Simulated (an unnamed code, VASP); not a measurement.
# HfNCl (HfNCl monolayer (from R-3m)): VASP beside the unnamed code, part 2 of 2

Aim: how closely do two programs agree when they are given the same cell, functional and k mesh? Of the first pair: The structure shown is the start of the unnamed-code relaxation below; VASP solves that cell, so the two are compared at the walk's first step.

VASP 6.6.1 and the unnamed code.

So far: The starting structure; the unnamed code: relaxation, PBEsol; VASP: single point, PBEsol, start cell, pair 1.

## Step 4: Side by side

Known differences besides the potentials themselves: the unnamed code cuts the interaction across the vacuum, VASP repeats the sheet with a dipole correction (LDIPOL); the data sets hold 76 valence electrons in the unnamed code (on its default PAW (the set named soft_2) files) and 44 in VASP; the cutoff is 420 eV in the unnamed code and 520 eV in VASP; the unnamed code makes its cores anew for this functional, VASP keeps those of its PBE data sets. Total energies have different zeros and are not compared.

Forces (eV/Å; atoms numbered as in POSCAR):

```
atom       unnamed x, y, z          VASP x, y, z
 Hf1   0.000, 0.000, 0.032  0.000, 0.000, -0.065
 Hf2  0.000, 0.000, -0.032   0.000, 0.000, 0.065
  N3  0.000, 0.000, -0.026  0.000, 0.000, -0.001
  N4   0.000, 0.000, 0.026   0.000, 0.000, 0.001
 Cl5   0.000, 0.000, 0.133   0.000, 0.000, 0.187
 Cl6  0.000, 0.000, -0.133  0.000, 0.000, -0.187
```

The forces differ by 38 meV/Å r.m.s., which is 57.7 % of the r.m.s. force of 0.066 eV/Å (both taken over all components). Where the cell holds vacuum, a pressure given here is an average over it and none of the material.

## Step 5: unnamed code: relaxation, PBEsol

This run makes the geometry at which the two programs are then compared.

The structure compared here is the end of the unnamed-code relaxation.

This is the run of step 2 again, met here at its other cell.

## Step 6: VASP: single point, PBEsol, relaxed cell, pair 2

The same cell, functional, mesh and smearing now go to VASP, with its own data sets.

File INCAR:

```
SYSTEM = HfNCl
PREC = Accurate
ENCUT = 520
EDIFF = 1E-06
NELM = 120
ISMEAR = -1
SIGMA = 0.02
LREAL = .FALSE.
ALGO = Normal
GGA = PS
NBANDS = 28
LASPH = .TRUE.
LORBIT = 11
LWAVE = .FALSE.
LCHARG = .FALSE.
ISIF = 2
LDIPOL = .TRUE.
IDIPOL = 3
DIPOL = 0.5 0.5 0.417
LVHAR = .TRUE.
GGA_COMPAT = .FALSE.
EFERMI = MIDGAP
NELMDL = -8
KPAR = 2
```

File POSCAR:

```
HfNCl
1.0
    3.5583729861     -0.0000002882      0.0000000000
   -1.7791862435      3.0816415462      0.0000000000
    0.0000000000      0.0000000000     36.2104134001
Hf N Cl
2 2 2
Direct
    0.3333333333      0.6666666667      0.4528690242
    0.6666666667      0.3333333333      0.3812890029
    0.3333333333      0.6666666667      0.3935088032
    0.6666666667      0.3333333333      0.4406492239
    0.0000000000      0.0000000000      0.3318630652
    0.0000000000      0.0000000000      0.5022949619
```

File KPOINTS:

```
Automatic mesh
0
Gamma
11 11 1
0 0 0
```

The projector-augmented-wave data sets are Hf_pv, N and Cl (PBE family, release 64).

The run is started by

```sh
> mpirun -np 2 vasp_std
```

Numbers of over 12 decimals in the logs are rounded to 6 here.

Log:

```text
[banner, memory and clock lines left out]
running    2 mpi-ranks, on    1 nodes
[...]
[... a notice as in an earlier step ...]

 LDA part: xc-table for (Slater+PW92), standard interpolation
 POSCAR, INCAR and KPOINTS ok, starting setup
[...]
entering main loop
       N       E                     dE             d eps       ncg     rms          rms(c)
DAV:   1     0.338431723552E+03    0.33843E+03   -0.19918E+04  1128   0.121E+03
DAV:   2    -0.872740819364E+01   -0.34716E+03   -0.34101E+03  1292   0.259E+02
DAV:   3    -0.611371314710E+02   -0.52410E+02   -0.52010E+02  1028   0.101E+02
DAV:   4    -0.631438539286E+02   -0.20067E+01   -0.20002E+01  1204   0.229E+01
[...]
DAV:  25    -0.539542220668E+02   -0.30990E-05   -0.11106E-07   732   0.157E-03    0.736E-04
DAV:  26    -0.539542267898E+02   -0.47230E-05   -0.89970E-08   676   0.117E-03    0.738E-04
DAV:  27    -0.539542275491E+02   -0.75922E-06   -0.90119E-09   612   0.583E-04
   1 F= -.53954228E+02 E0= -.53954228E+02  d E =0.000000E+00
```

From OUTCAR (step 6):

```text
  Total       -0.7215476     -0.7215476     -0.6747141      0.0000000      0.0000000     -0.0000000
  in kB       -2.9114447     -2.9114447     -2.7224712      0.0000000      0.0000000     -0.0000000
  external PRESSURE =      -2.8484535 kB  Pullay stress =       0.0000000 kB

 POSITION                                       TOTAL-FORCE (eV/Angst)
 -----------------------------------------------------------------------------------
      0.00000      2.05443     16.39857         0.000000      0.000000     -0.093195
      1.77919      1.02721     13.80663        -0.000000     -0.000000      0.093195
      0.00000      2.05443     14.24912        -0.000000      0.000000      0.021786
      1.77919      1.02721     15.95609         0.000000     -0.000000     -0.021786
      0.00000      0.00000     12.01690        -0.000000     -0.000000      0.054549
      0.00000      0.00000     18.18831         0.000000      0.000000     -0.054549
 -----------------------------------------------------------------------------------
    total drift:                                0.000000     -0.000000     -0.000097

  FREE ENERGIE OF THE ION-ELECTRON SYSTEM (eV)
  ---------------------------------------------------
  free  energy   TOTEN  =       -53.9542275491 eV

  energy  without entropy=      -53.9542275491  energy(sigma->0) =      -53.95422755

[... 1 part as in an earlier step ...]

[... 2 further parts left out ...]
[key lines of the parts left out:]
E-fermi :  -2.9847
```

## Step 7: Differences

What differs besides the data sets and the points named for the pairs above, as far as they apply: the data sets hold 76 valence electrons in the unnamed code (on its default PAW (the set named soft_2) files) and 44 in VASP. Total energies have different zeros and are not compared.

Compared:

```csv
quantity,unnamed code,VASP,difference
gap on the k mesh (eV),2.393,2.396,-0.003
```

Forces (eV/Å; atoms numbered as in POSCAR):

```csv
atom,"unnamed code x, y, z","VASP x, y, z"
Hf1,"0.000, 0.000, 0.002","0.000, 0.000, -0.093"
Hf2,"0.000, 0.000, -0.002","0.000, 0.000, 0.093"
N3,"0.000, 0.000, -0.003","0.000, 0.000, 0.022"
N4,"0.000, 0.000, 0.003","0.000, 0.000, -0.022"
Cl5,"0.000, 0.000, 0.000","0.000, 0.000, 0.055"
Cl6,"0.000, 0.000, 0.000","0.000, 0.000, -0.055"
```

The forces differ by 38 meV/Å r.m.s., where the r.m.s. force is 0.001 eV/Å in the unnamed code and 0.037 eV/Å in VASP: the atoms lie near their places of rest in the unnamed code, so a percentage would say little (all taken over all components). A gap on the mesh is an upper bound, since the band edges may lie between its points; neither run holds spin-orbit coupling, which can move the band edges of a compound of Hf. Where the cell holds vacuum, a pressure given here is an average over it and none of the material.

## Step 8: What came out

| Quantity | Value |
| --- | --- |
| r.m.s. force difference (single point, PBEsol, start cell, pair 1) | 38 meV/Å |
| r.m.s. force difference (single point, PBEsol, relaxed cell, pair 2) | 38 meV/Å |

The r.m.s. force difference is 38 meV/Å (single point, PBEsol, start cell, pair 1), beyond the 12 meV/Å picked in this series as the mark of a large difference. The data sets hold unlike numbers of valence electrons (76 in the unnamed code and 44 in VASP), so part of the differences may come from the potentials. What causes the difference of the single point, PBEsol, start cell, pair 1 pair stays open here. What causes the difference of the single point, PBEsol, relaxed cell, pair 2 pair stays open here. How closely two codes agree says nothing of how well the functional describes the real material.

[Lines on the potential files, build, host, timing and source positions are cut from VASP's logs without a mark.]

[Logs are printed without paths, hosts, clocks, repeated set-up lines and the standing remarks that a program may print on its own settings, such as how far it seeks lower states.]

[Hosts, paths, dates, database ids (printed as entryN), source tags and the programs' standing remarks are cut or masked in the printed files.]

[VASP runs that did not converge can be left out without a line of their own.]
